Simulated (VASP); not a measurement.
# KLuO3 (Pm-3m) in VASP: further runs, part 2 of 2

VASP 6.6.1. The steps go on from the part before.

## Step 4: Single point, LDA

File INCAR:

```
SYSTEM = KLuO3
PREC = Accurate
ENCUT = 600
EDIFF = 1E-6
ISMEAR = -1
SIGMA = 0.1
LREAL = .FALSE.
LASPH = .TRUE.
NELM = 120
ALGO = Normal
ISIF = 2
LWAVE = .FALSE.
LCHARG = .FALSE.
GGA = CA
NBANDS = 34
GGA_COMPAT = .FALSE.
```

File KPOINTS:

```
Automatic mesh
0
G
  5 5 5
  0 0 0
```

File POSCAR:

```
KLuO3
1.0
    4.3756350000      0.0000000000      0.0000000000
    0.0000000000      4.3756350000      0.0000000000
    0.0000000000      0.0000000000      4.3756350000
K Lu O
1 1 3
Direct
    0.0000000000      0.0000000000      0.0000000000
    0.5000000000      0.5000000000      0.5000000000
    0.5000000000      0.5000000000      0.0000000000
    0.5000000000      0.0000000000      0.5000000000
    0.0000000000      0.5000000000      0.5000000000
```

Potentials or basis: VASP PAW PBE potentials, release 64 (K_sv, Lu, O).

Started as:

```bash
cat potpaw_PBE.64/K_sv/POTCAR potpaw_PBE.64/Lu/POTCAR potpaw_PBE.64/O/POTCAR > POTCAR
mpirun -np 1 vasp_std > vasp.out
```

OUTCAR:

```text
SYSTEM = KLuO3
   PREC = Accurate
   ENCUT = 600
   EDIFF = 1E-6
   ISMEAR = -1
   LREAL = .FALSE.
   LASPH = .TRUE.
   NELM = 120
   ISIF = 2
   GGA = CA

 ion  position               nearest neighbor table
   1  0.000  0.000  0.000-   2 3.79   2 3.79   2 3.79   2 3.79   2 3.79   2 3.79   2 3.79   2 3.79

   2  0.500  0.500  0.500-   3 2.19   4 2.19   5 2.19   3 2.19   4 2.19   5 2.19   1 3.79   1 3.79
                             1 3.79   1 3.79   1 3.79   1 3.79   1 3.79   1 3.79
   3  0.500  0.500  0.000-   2 2.19   2 2.19
   4  0.500  0.000  0.500-   2 2.19   2 2.19
   5  0.000  0.500  0.500-   2 2.19   2 2.19

  LATTYP: Found a simple cubic cell.
 ALAT       =     4.3756350000

  Lattice vectors:

 A1 = (   4.3756350000,   0.0000000000,   0.0000000000)
 A2 = (   0.0000000000,   4.3756350000,   0.0000000000)
 A3 = (   0.0000000000,   0.0000000000,   4.3756350000)

Analysis of symmetry for initial positions (statically):
=====================================================================
 Subroutine PRICEL returns:
 Original cell was already a primitive cell.

 Routine SETGRP: Setting up the symmetry group for a
 simple cubic supercell.

 Subroutine GETGRP returns: Found 48 space group operations
 (whereof 48 operations were pure point group operations)
 out of a pool of 48 trial point group operations.

The static configuration has the point symmetry O_h .

Analysis of symmetry for dynamics (positions and initial velocities):
=====================================================================
 Subroutine PRICEL returns:
 Original cell was already a primitive cell.

 Routine SETGRP: Setting up the symmetry group for a
 simple cubic supercell.

 Subroutine GETGRP returns: Found 48 space group operations
 (whereof 48 operations were pure point group operations)
 out of a pool of 48 trial point group operations.

The dynamic configuration has the point symmetry O_h .

 Subroutine INISYM returns: Found 48 space group operations
 (whereof 48 operations are pure point group operations),
 and found     1 'primitive' translations

----------------------------------------------------------------------------------------

                                     Primitive cell

  volume of cell :      83.7767

  direct lattice vectors                    reciprocal lattice vectors
     4.375635000  0.000000000  0.000000000     0.228538258  0.000000000  0.000000000
     0.000000000  4.375635000  0.000000000     0.000000000  0.228538258  0.000000000
     0.000000000  0.000000000  4.375635000     0.000000000  0.000000000  0.228538258

  length of vectors
     4.375635000  4.375635000  4.375635000     0.228538258  0.228538258  0.228538258

  position of ions in fractional coordinates (direct lattice)
     0.000000000  0.000000000  0.000000000
     0.500000000  0.500000000  0.500000000
     0.500000000  0.500000000  0.000000000
     0.500000000  0.000000000  0.500000000
     0.000000000  0.500000000  0.500000000

  ion indices of the primitive-cell ions
   primitive index   ion index
                 1           1
                 2           2
                 3           3
                 4           4
                 5           5

----------------------------------------------------------------------------------------

 KPOINTS: Automatic mesh

Automatic generation of k-mesh.
 Grid dimensions read from file:
 generate k-points for:    5    5    5

 Generating k-lattice:

  Cartesian coordinates                     Fractional coordinates (reciprocal lattice)
     0.045707652  0.000000000  0.000000000     0.200000000  0.000000000  0.000000000
     0.000000000  0.045707652  0.000000000     0.000000000  0.200000000  0.000000000
     0.000000000  0.000000000  0.045707652     0.000000000  0.000000000  0.200000000

  Length of vectors
     0.045707652  0.045707652  0.045707652

  Shift w.r.t. Gamma in fractional coordinates (k-lattice)
     0.000000000  0.000000000  0.000000000

 Subroutine IBZKPT returns following result:
 ===========================================

 Found     10 irreducible k-points:

 Following reciprocal coordinates:
            Coordinates               Weight
  0.000000  0.000000  0.000000      1.000000
  0.200000  0.000000  0.000000      6.000000
  0.400000  0.000000  0.000000      6.000000
  0.200000  0.200000  0.000000     12.000000
  0.400000  0.200000  0.000000     24.000000
  0.400000  0.400000  0.000000     12.000000
  0.200000  0.200000  0.200000      8.000000
  0.400000  0.200000  0.200000     24.000000
  0.400000  0.400000  0.200000     24.000000
  0.400000  0.400000  0.400000      8.000000
   k-points           NKPTS =     10   k-points in BZ     NKDIM =     10   number of bands    NBANDS=     34
   number of dos      NEDOS =    301   number of ions     NIONS =      5
   total plane-waves  NPLWV =  46656
   dimension x,y,z NGX =    36 NGY =   36 NGZ =   36
   dimension x,y,z NGXF=    72 NGYF=   72 NGZF=   72
   ions per type =               1   1   3
   NGX,Y,Z   is equivalent  to a cutoff of  13.68, 13.68, 13.68 a.u.
   NGXF,Y,Z  is equivalent  to a cutoff of  27.36, 27.36, 27.36 a.u.
 SYSTEM =  KLuO3
   PREC   = accura    normal or accurate (medium, high low for compatibility)
   ISTART =      0    job   : 0-new  1-cont  2-samecut
   ICHARG =      2    charge: 1-file 2-atom 10-const
   ISPIN  =      1    spin polarized calculation?
   LNONCOLLINEAR =      F non collinear calculations
   LSORBIT =      F    spin-orbit coupling
   LASPH  =      T    aspherical Exc in radial PAW
   ENCUT  =  600.0 eV  44.10 Ry    6.64 a.u.   8.74  8.74  8.74*2*pi/ulx,y,z
   NELM   =    120;   NELMIN=  2; NELMDL= -5     # of ELM steps
   EDIFF  = 0.1E-05   stopping-criterion for ELM
   LREAL  =      F    real-space projection
[... 7 lines left out ...]
   TEBEG  =    0.0;   TEEND  =   0.0 temperature during run
   PSTRESS=    0.0 pullay stress
   NELECT =      52.0000    total number of electrons
   NUPDOWN=      -1.0000    fix difference up-down
   EMIN   =  10.00;   EMAX   =-10.00  energy-range for DOS
   EFERMI =   0.00;   METHOD = LEGACY
   ISMEAR =    -1;   SIGMA  =   0.10  broadening in eV -4-tet -1-fermi 0-gaus
   EFERMI_NEDOS =   21; number of points for ismear=-14 and -15
   IALGO  =     38    algorithm
   IMIX   =      4    mixing-type and parameters
     AMIX     =   0.40;   BMIX     =  1.00
     AMIX_MAG =   1.60;   BMIX_MAG =  1.00
  volume/ion in A,a.u.               =      16.76       113.07
  Fermi-wavevector in a.u.,A,eV,Ry     =   1.396480  2.638965 26.533505  1.950158
  Thomas-Fermi vector in A             =   2.519830
   LORBIT       =      0    0 simple, 1 ext, 2 COOP (PROOUT), +10 PAW based schemes
   GGA     = CA    functional components
   LHFCALC =     F    Hartree Fock is set to
   AEXX    =    0.0000 exact exchange contribution
   IVDW    =     0    specifies the selected vdW correction
   LEPSILON=     F    determine dielectric tensor
   LRPA    =     F    only Hartree local field effects (RPA)
 non-spin polarized calculation
  energy-cutoff  :      600.00
  volume of cell :       83.78
 maximum number of plane-waves:      2813
 NGX is ok and might be reduce to    36
   NGX = 17   NGY = 17   NGZ = 17

 number of electron      51.9999994 magnetization

 Free energy of the ion-electron system (eV)
  ---------------------------------------------------
  ext. energy  EPLUGINS =         0.00000000
  ---------------------------------------------------
  free energy    TOTEN  =       -33.05711912 eV

  energy without entropy =      -32.80802449  energy(sigma->0) =      -32.93257180

 E-fermi :  -1.3601     XC(G=0): -10.2233

 val. band max:       -1.3708070455   @ k =   0.4000   0.2000   0.0000
 cond. band min:      -1.2658034735   @ k =   0.2000   0.2000   0.0000
 fundamental gap:      0.1050035720
 Fermi energy:        -1.3601413652

 k-point     1 :       0.0000    0.0000    0.0000
  band No.  band energies     occupation
      1     -54.0797      2.00000
      2     -28.2995      2.00000
      3     -25.0112      2.00000
      4     -25.0112      2.00000
      5     -25.0112      2.00000
      6     -17.0542      2.00000
[... 26 lines left out ...]
     33       6.4711      0.00000
     34       8.8508      0.00000
[... 302 lines left out ...]
      4     -25.1726      2.00000
      5     -25.1726      2.00000
      6     -16.0792      2.00000
[... 26 lines left out ...]
     33       7.8077      0.00000
     34       8.8335      0.00000

------------------------ aborting loop because EDIFF is reached ----------------------------------------

  FORCE on cell =-STRESS in cart. coord.  units (eV):
  Direction    XX          YY          ZZ          XY          YZ          ZX
  --------------------------------------------------------------------------------------
  -------------------------------------------------------------------------------------
  Total       -4.4004597     -4.4004597     -4.4004597      0.0000000      0.0000000     -0.0000000
  in kB      -84.1560540    -84.1560540    -84.1560540      0.0000000      0.0000000     -0.0000000
  external PRESSURE =     -84.1560540 kB  Pullay stress =       0.0000000 kB

 VOLUME and BASIS-vectors are now :
 -----------------------------------------------------------------------------
  energy-cutoff  :      600.00
  volume of cell :       83.78
      direct lattice vectors                 reciprocal lattice vectors
     4.375635000  0.000000000  0.000000000     0.228538258  0.000000000  0.000000000
     0.000000000  4.375635000  0.000000000     0.000000000  0.228538258  0.000000000
     0.000000000  0.000000000  4.375635000     0.000000000  0.000000000  0.228538258

 POSITION                                       TOTAL-FORCE (eV/Angst)
 -----------------------------------------------------------------------------------
      0.00000      0.00000      0.00000         0.000000      0.000000      0.000000
      2.18782      2.18782      2.18782         0.000000      0.000000      0.000000
      2.18782      2.18782      0.00000         0.000000      0.000000      0.000000
      2.18782      0.00000      2.18782         0.000000      0.000000      0.000000
      0.00000      2.18782      2.18782         0.000000      0.000000      0.000000
 -----------------------------------------------------------------------------------
    total drift:                                0.000000      0.000000      0.000000

  FREE ENERGIE OF THE ION-ELECTRON SYSTEM (eV)
  ---------------------------------------------------
  free  energy   TOTEN  =       -33.0571191223 eV

  energy  without entropy=      -32.8080244874  energy(sigma->0) =      -32.93257180
```

OSZICAR:

```text
N       E                     dE             d eps       ncg     rms          rms(c)
DAV:   1     0.476785967999E+03    0.47679E+03   -0.25523E+04   984   0.466E+03
DAV:   2     0.286531261723E+02   -0.44813E+03   -0.42507E+03   856   0.704E+02
DAV:   3    -0.337513193438E+02   -0.62404E+02   -0.60037E+02   730   0.166E+02
[... 12 lines left out ...]
DAV:  16    -0.330571633258E+02    0.60549E-04   -0.10573E-04   980   0.588E-01    0.512E-02
DAV:  17    -0.330571472379E+02    0.16088E-04   -0.71869E-05  1000   0.467E-01    0.372E-02
DAV:  18    -0.330571175827E+02    0.29655E-04   -0.61067E-05  1080   0.490E-01    0.110E-02
DAV:  19    -0.330571185748E+02   -0.99216E-06   -0.47625E-05   966   0.420E-02    0.579E-03
DAV:  20    -0.330571191223E+02   -0.54747E-06   -0.56142E-07   588   0.272E-02
   1 F= -.33057119E+02 E0= -.32932572E+02  d E =-.249095E+00
```

stdout:

```text
POSCAR found type information on POSCAR K LuO
 POSCAR found :  3 types and       5 ions
 scaLAPACK will be used
 -----------------------------------------------------------------------------
|                                                                             |
|                                                                             |
|     You enforced a specific xc type in the INCAR file but a different       |
|     I HOPE YOU KNOW WHAT YOU ARE DOING!                                     |
|                                                                             |
 -----------------------------------------------------------------------------

 LDA part: xc-table for (Slater(with rela. corr.)+CA(PZ))
 , standard interpolation
 POSCAR, INCAR and KPOINTS ok, starting setup
 FFT: planning ... GRIDC
 FFT: planning ... GRID_SOFT
 FFT: planning ... GRID
 WAVECAR not read
 entering main loop
```

It took 42 s on 1 thread of Intel Xeon Platinum 8375C at 2.90GHz (Ice Lake), shared host; peak memory 0.19 GiB.

Results:

| Item | Value |
| --- | --- |
| Free energy | -33.0571 eV |
| Pressure | -8.4 GPa |
| Band gap on the k mesh | zero (bands 26 and 27 overlap by 0.39 eV) |

Caveat: the cell stands under tension; the PAW data sets were made with another functional, which shifts forces and pressure a little; spin-orbit coupling is left out, which moves the levels of the heavy elements.

## Step 5: The runs side by side

| level | gap on the mesh (eV) | pressure (GPa) |
| --- | --- | --- |
| PBEsol | none | -5.6 |
| BLYP | none | 0.5 |
| LDA | none | -8.4 |

Alike in all rows: task single point; potentials or basis VASP PAW PBE potentials, release 64 (K_sv, Lu, O); no spin polarisation; cell as given; k mesh 5 × 5 × 5; cutoff (eV) 600; smearing fermi-dirac 0.1 eV.

The pressure there spans -8.4 GPa (LDA) to 0.5 GPa (BLYP); a positive pressure means that this level wants a larger cell, a negative one a smaller.

Caveats: the PAW data sets were made with another functional, which shifts forces and pressure a little; spin-orbit coupling is left out, which moves the levels of the heavy elements; the cell stands under tension (at least some runs).

Total energies depend on the potentials used, so only differences within one code and one set of settings carry meaning.

The gap in the log of VASP goes by the Fermi energy; the results here count the filled bands.